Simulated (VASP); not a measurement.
# NbPd3: cell size against the level of theory

Aim: relax NbPd3 at several levels and hold each cell against experiment. The levels: PBEsol, LDA, PBE, r2SCAN and PBEsol + D3(BJ). The start is a cell from a database of measured crystal structures.

Program: VASP 6.6.1. Level of theory: PBEsol; plane waves and PAW (Nb_sv, Pd), in the first sound run; inputs show where later runs differ. Results are calculated unless marked as measured.

Most raw output is cut from this account.

### 1. The structure

Before any relaxation, the start is as follows. It takes space group I4/mmm (No. 139, tetragonal). Conventional cell: a = 3.895 Å, b = 3.895 Å, c = 7.913 Å, α = 90.00°, β = 90.00°, γ = 90.00°. Nearest to Nb lie 12 Pd at 2.75 to 2.78 Å. Nearest to Pd lie 8 Pd at 2.75 to 2.78 Å and 4 Nb at 2.78 Å. Nearest to Pd lie 4 Nb at 2.75 Å and 8 Pd at 2.78 Å. Farther neighbours are not listed.

Structure file:

```xyz
4
Lattice="-1.9475 1.9475 3.9565 1.9475 -1.9475 3.9565 1.9475 1.9475 -3.9565" Properties=species:S:1:pos:R:3 pbc="T T T"
Nb    0.0000    0.0000    0.0000
Pd    0.0000    1.9475    1.9783
Pd    1.9475    0.0000    1.9783
Pd    0.0000    0.0000    3.9565
```

### 2. Relaxation with PBEsol

The start need not lie at this functional's minimum. ISIF = 3 frees volume, shape and positions, and EDIFFG sets the threshold on forces and stress at which the search stops. PBEsol restores the gradient expansion of exchange and is tuned for the cells of solids.

Input file INCAR:

```
SYSTEM = NbPd3
PREC = Accurate
ENCUT = 520
EDIFF = 1E-06
NELM = 100
ISMEAR = -1
SIGMA = 0.05
LREAL = .FALSE.
ALGO = Normal
GGA = PS
NBANDS = 27
LASPH = .TRUE.
LORBIT = 11
LWAVE = .FALSE.
LCHARG = .FALSE.
KPAR = 2
IBRION = 2
NSW = 60
ISIF = 3
EDIFFG = -0.01
```

Input file POSCAR:

```
NbPd3
1.0
   -1.9475000000      1.9475000000      3.9565000000
    1.9475000000     -1.9475000000      3.9565000000
    1.9475000000      1.9475000000     -3.9565000000
Nb Pd
1 3
Direct
    0.0000000000      0.0000000000      0.0000000000
    0.7500000000      0.2500000000      0.5000000000
    0.2500000000      0.7500000000      0.5000000000
    0.5000000000      0.5000000000      0.0000000000
```

Input file KPOINTS:

```
Automatic mesh
0
Gamma
10 10 10
0 0 0
```

Potentials, in the order of the species: Nb_sv and Pd (PBE family, release 64).

Command:

```sh
> mpirun -np 2 vasp_std
```

Elapsed: 5.7 min, on 2 MPI ranks of AMD EPYC 7R43, shared host; peak memory 0.56 GiB; 11 min of CPU time.

This run has no spin polarisation. Its electron count is odd, so without a moment it is a metal by construction. The PAW data sets were made with PBE, which is usual practice but a small mismatch for other functionals. The run keeps the 16 symmetry operations of its start, so it cannot find a distortion of lower symmetry.

The steps of the relaxation:

```
step  energy less that of the first step (eV)  largest force (eV/Å)  pressure (GPa)  volume (Å³)
   1                                   0.0000                0.0000           -0.80        60.02
   2                                  -0.0004                0.0000            1.61        59.38
   3                                  -0.0017                0.0000            0.48        59.67
   4                                  -0.0027                0.0000            0.04        59.78
```

```
conventional cell, symmetrised  before  after  change
                         a (Å)   3.895  3.876  -0.5 %
                         b (Å)   3.895  3.876  -0.5 %
                         c (Å)   7.913  7.958  +0.6 %
              volume (Å³/atom)   15.01  14.95  -0.4 %
```

Final coordinates:

```cif
data_structure
_symmetry_space_group_name_H-M 'P 1'
_symmetry_Int_Tables_number 1
_cell_length_a 4.8316
_cell_length_b 4.8316
_cell_length_c 4.8316
_cell_angle_alpha 132.703
_cell_angle_beta 132.703
_cell_angle_gamma 69.121
_cell_volume 59.78
loop_
_atom_site_label
_atom_site_type_symbol
_atom_site_fract_x
_atom_site_fract_y
_atom_site_fract_z
_atom_site_occupancy
Nb1 Nb 0.00000 0.00000 0.00000 1
Pd2 Pd 0.75000 0.25000 0.50000 1
Pd3 Pd 0.25000 0.75000 0.50000 1
Pd4 Pd 0.50000 0.50000 0.00000 1
```

This step gave:

- electrons: 43
- bands: 27
- irreducible k-points: 102
- symmetry operations: 16
- free energy (TOTEN): -30.72 eV
- energy at zero smearing: -30.72 eV
- Fermi energy: 11.40 eV
- pressure: 0.04354 GPa
- metallic: yes
- SCF cycles over all ionic steps: 40

It ends with forces that vanish by symmetry and a pressure of 0.04 GPa. The volume lies -0.4 % from that of the database's start, which holds the thermal and zero-point expansion of its experiment. The conventional cell has a = 3.876 and c = 7.958 Å.

### 3. Relaxation with LDA

This step: LDA; plane waves and PAW (Nb_sv, Pd) (VASP 6.6.1).

LDA, the lowest rung, knows the local density alone.

Changes to INCAR since step 2:

```diff
@@ -9,3 +9,3 @@
 ALGO = Normal
-GGA = PS
+GGA = CA
 NBANDS = 27
```

POSCAR is that of step 2.

KPOINTS is that of step 2.

Command:

```sh
> mpirun -np 2 vasp_std
```

Run time: 7 min. Hardware: 2 MPI ranks; peak memory 0.51 GiB.

The PAW data sets were made with PBE, though LDA sets exist; this is a small mismatch.

Step by step:

```
step  energy less that of the first step (eV)  largest force (eV/Å)  pressure (GPa)  volume (Å³)
   1                                   0.0000                0.0000           -5.37        60.02
   2                                   0.0948                0.0000           14.09        55.76
   3                                  -0.0246                0.0000            0.01        58.65
   4                                  -0.0246                0.0000            0.09        58.62
   5                                  -0.0257                0.0000            0.03        58.63
   6                                  -0.0259                0.0000            0.05        58.63
   7                                  -0.0259                0.0000            0.03        58.64
```

```
conventional cell, symmetrised  before  after  change
                         a (Å)   3.895  3.851  -1.1 %
                         b (Å)   3.895  3.851  -1.1 %
                         c (Å)   7.913  7.907  -0.1 %
              volume (Å³/atom)   15.01  14.66  -2.3 %
```

Final coordinates:

```
Nb Pd
1.0
    -1.92554    1.92554    3.95370
     1.92554   -1.92554    3.95370
     1.92554    1.92554   -3.95370
Nb Pd
1 3
Direct
  0.00000 0.00000 0.00000
  0.75000 0.25000 0.50000
  0.25000 0.75000 0.50000
  0.50000 0.50000 0.00000
```

This step gave:

```
free energy (TOTEN)             : -32.81 eV
energy at zero smearing         : -32.80 eV
Fermi energy                    : 11.60 eV
pressure                        : 0.02994 GPa
SCF cycles over all ionic steps : 55
```

It ends at 14.66 Å³/atom, -2.3 % from the start, with 0.03 GPa left. The conventional cell has a = 3.851 and c = 7.907 Å.

### 4. Relaxation with PBE

This step: PBE; plane waves and PAW (Nb_sv, Pd) (VASP 6.6.1).

PBE, the usual starting point, adds the gradient of the density.

Changes to INCAR since step 3:

```diff
@@ -9,3 +9,3 @@
 ALGO = Normal
-GGA = CA
+GGA = PE
 NBANDS = 27
```

POSCAR is that of step 3.

KPOINTS is that of step 3.

Command:

```sh
> mpirun -np 2 vasp_std
```

Wall time 11 min (2 MPI ranks); peak memory 0.56 GiB.

Relaxation path:

```
step  energy less that of the first step (eV)  largest force (eV/Å)  pressure (GPa)  volume (Å³)
   1                                   0.0000                0.0000            8.17        60.02
   2                                   0.1246                0.0000          -11.83        66.92
   3                                  -0.0570                0.0000           -0.21        62.38
   4                                  -0.0570                0.0000           -0.06        62.33
   5                                  -0.0570                0.0000            0.09        62.29
   6                                  -0.0580                0.0000            0.11        62.28
   7                                  -0.0582                0.0000            0.13        62.27
   8                                  -0.0582                0.0000            0.14        62.27
   9                                  -0.0581                0.0000           -0.26        62.40
  10                                  -0.0582                0.0000            0.01        62.31
```

```
conventional cell, symmetrised  before  after  change
                         a (Å)   3.895  3.930  +0.9 %
                         b (Å)   3.895  3.930  +0.9 %
                         c (Å)   7.913  8.069  +2.0 %
              volume (Å³/atom)   15.01  15.58  +3.8 %
```

The relaxed structure:

```
Nb Pd
1.0
    -1.96502    1.96502    4.03431
     1.96502   -1.96502    4.03431
     1.96502    1.96502   -4.03431
Nb Pd
1 3
Direct
  0.00000 0.00000 0.00000
  0.75000 0.25000 0.50000
  0.25000 0.75000 0.50000
  0.50000 0.50000 0.00000
```

It ends at 15.58 Å³/atom, +3.8 % from the start, with 0.01 GPa left. The conventional cell has a = 3.930 and c = 8.069 Å.

### 5. Relaxation with r2SCAN

This step: r2SCAN; plane waves and PAW (Nb_sv, Pd) (VASP 6.6.1).

r2SCAN adds the kinetic-energy density, costs more than a GGA and is run with LASPH.

Changes to INCAR since step 4:

```diff
@@ -9,5 +9,5 @@
 ALGO = Normal
-GGA = PE
+METAGGA = R2SCAN
+LASPH = .TRUE.
 NBANDS = 27
-LASPH = .TRUE.
 LORBIT = 11
```

POSCAR is that of step 4.

KPOINTS is that of step 4.

Command:

```sh
> mpirun -np 2 vasp_std
```

Elapsed: 34 min, on 2 MPI ranks; peak memory 0.59 GiB.

Relaxation path:

```
step  energy less that of the first step (eV)  largest force (eV/Å)  pressure (GPa)  volume (Å³)
   1                                   0.0000                0.0000            4.51        60.02
   2                                   0.0485                0.0000           -8.05        63.77
   3                                  -0.0172                0.0000           -0.14        61.26
   4                                  -0.0172                0.0000           -0.07        61.23
   5                                  -0.0185                0.0000            0.00        61.22
   6                                  -0.0187                0.0000            0.03        61.20
   7                                  -0.0187                0.0000            0.05        61.20
```

```
conventional cell, symmetrised  before  after  change
                         a (Å)   3.895  3.905  +0.3 %
                         b (Å)   3.895  3.905  +0.3 %
                         c (Å)   7.913  8.025  +1.4 %
              volume (Å³/atom)   15.01  15.30  +2.0 %
```

The relaxed structure:

```
Nb Pd
1.0
    -1.95268    1.95268    4.01262
     1.95268   -1.95268    4.01262
     1.95268    1.95268   -4.01262
Nb Pd
1 3
Direct
  0.00000 0.00000 0.00000
  0.75000 0.25000 0.50000
  0.25000 0.75000 0.50000
  0.50000 0.50000 0.00000
```

It ends at 15.30 Å³/atom, +2.0 % from the start, with 0.05 GPa left. The conventional cell has a = 3.905 and c = 8.025 Å.

### 6. Relaxation with PBEsol + D3(BJ)

This step: PBEsol with D3(BJ); plane waves and PAW (Nb_sv, Pd) (VASP 6.6.1).

A dispersion term adds the long-range attraction that semilocal functionals lack. D3 with Becke-Johnson damping keeps a finite attraction at short range.

Changes to INCAR since step 5:

```diff
@@ -9,5 +9,6 @@
 ALGO = Normal
-METAGGA = R2SCAN
+GGA = PS
+IVDW = 12
+NBANDS = 27
 LASPH = .TRUE.
-NBANDS = 27
 LORBIT = 11
```

POSCAR is that of step 5.

KPOINTS is that of step 5.

Command:

```sh
> mpirun -np 2 vasp_std
```

Elapsed: 9.3 min, on 2 MPI ranks; peak memory 0.59 GiB.

Dispersion corrections of this kind ignore metallic screening and tend to overbind metals.

It ends at 14.48 Å³/atom, -3.5 % from the start, with 0.04 GPa left. The conventional cell has a = 3.835 and c = 7.873 Å. Against plain PBEsol, the dispersion term moves a by -1.1 % and c by -1.1 %.

### 7. The cells as a table

This step: relaxed cells at several levels; plane waves and PAW (VASP 6.6.1).

No new run; the numbers come from the runs before.

Lengths are those of the conventional cell; cost is the wall time of each run, as given at its step, times its ranks, without the set-up around it. Results by level, by row:

```
          level  volume (Å³/atom)  change from the start (%)  a (Å)  c (Å)  cost (core minutes)
         PBEsol             14.95                       -0.4  3.876  7.958                 11.3
            LDA             14.66                       -2.3  3.851  7.907                 14.1
            PBE             15.58                        3.8   3.93  8.069                 21.4
         r2SCAN              15.3                          2  3.905  8.025                 67.7
PBEsol + D3(BJ)             14.48                       -3.5  3.835  7.873                 18.6
```

### 8. Results

- volume, PBEsol: 14.95 Å³/atom
- volume, LDA: 14.66 Å³/atom
- volume, PBE: 15.58 Å³/atom
- volume, r2SCAN: 15.30 Å³/atom
- volume, PBEsol + D3(BJ): 14.48 Å³/atom

What this shows: For NbPd3 the levels give volumes between 14.48 Å³/atom (PBEsol + D3(BJ)) and 15.58 Å³/atom (PBE), a spread of 7.6 %, while the cost of the finished runs spans a factor of 6.0. Against the volume of the start, a cell from experiment, PBEsol comes nearest (-0.4 %) and PBE lies farthest (+3.8 %); thermal expansion is in that cell alone. Within 2 % of it: PBEsol and r2SCAN. The costs hold the number of ionic steps as well as the price of the functional. Against the listed lengths the levels give a from -1.5 % to +0.9 % and c from -0.5 % to +2.0 %. Adding D3(BJ) to PBEsol changes the volume by -3.1 % (a by -1.1 % and c by -1.1 %). Pairwise corrections of the D and TS kind ignore the screening in a metal, so they may overbind here. Within 0.02 Å all end in space group I4/mmm; the runs can't lower the symmetry of the start. Each is a single relaxation on the plane waves of the start cell, so larger changes of volume carry a basis-set error that was not tested here. Zero-point and thermal expansion are not included.

[Lines on the potential files, build, host, timing and source positions are cut from VASP's logs without a mark.]

[Logs are printed without paths, hosts, clocks, repeated set-up lines and the standing remarks that a program may print on its own settings, such as how far it seeks lower states.]

[Hosts, paths, dates, database ids (printed as entryN), source tags and the programs' standing remarks are cut or masked in the printed files.]

[A measured line is paired with the nearest computed mode of its activity, which favours agreement.]

[In band tables of VASP the shares of atoms and orbitals are scaled to a sum of 1 inside the atoms' spheres.]
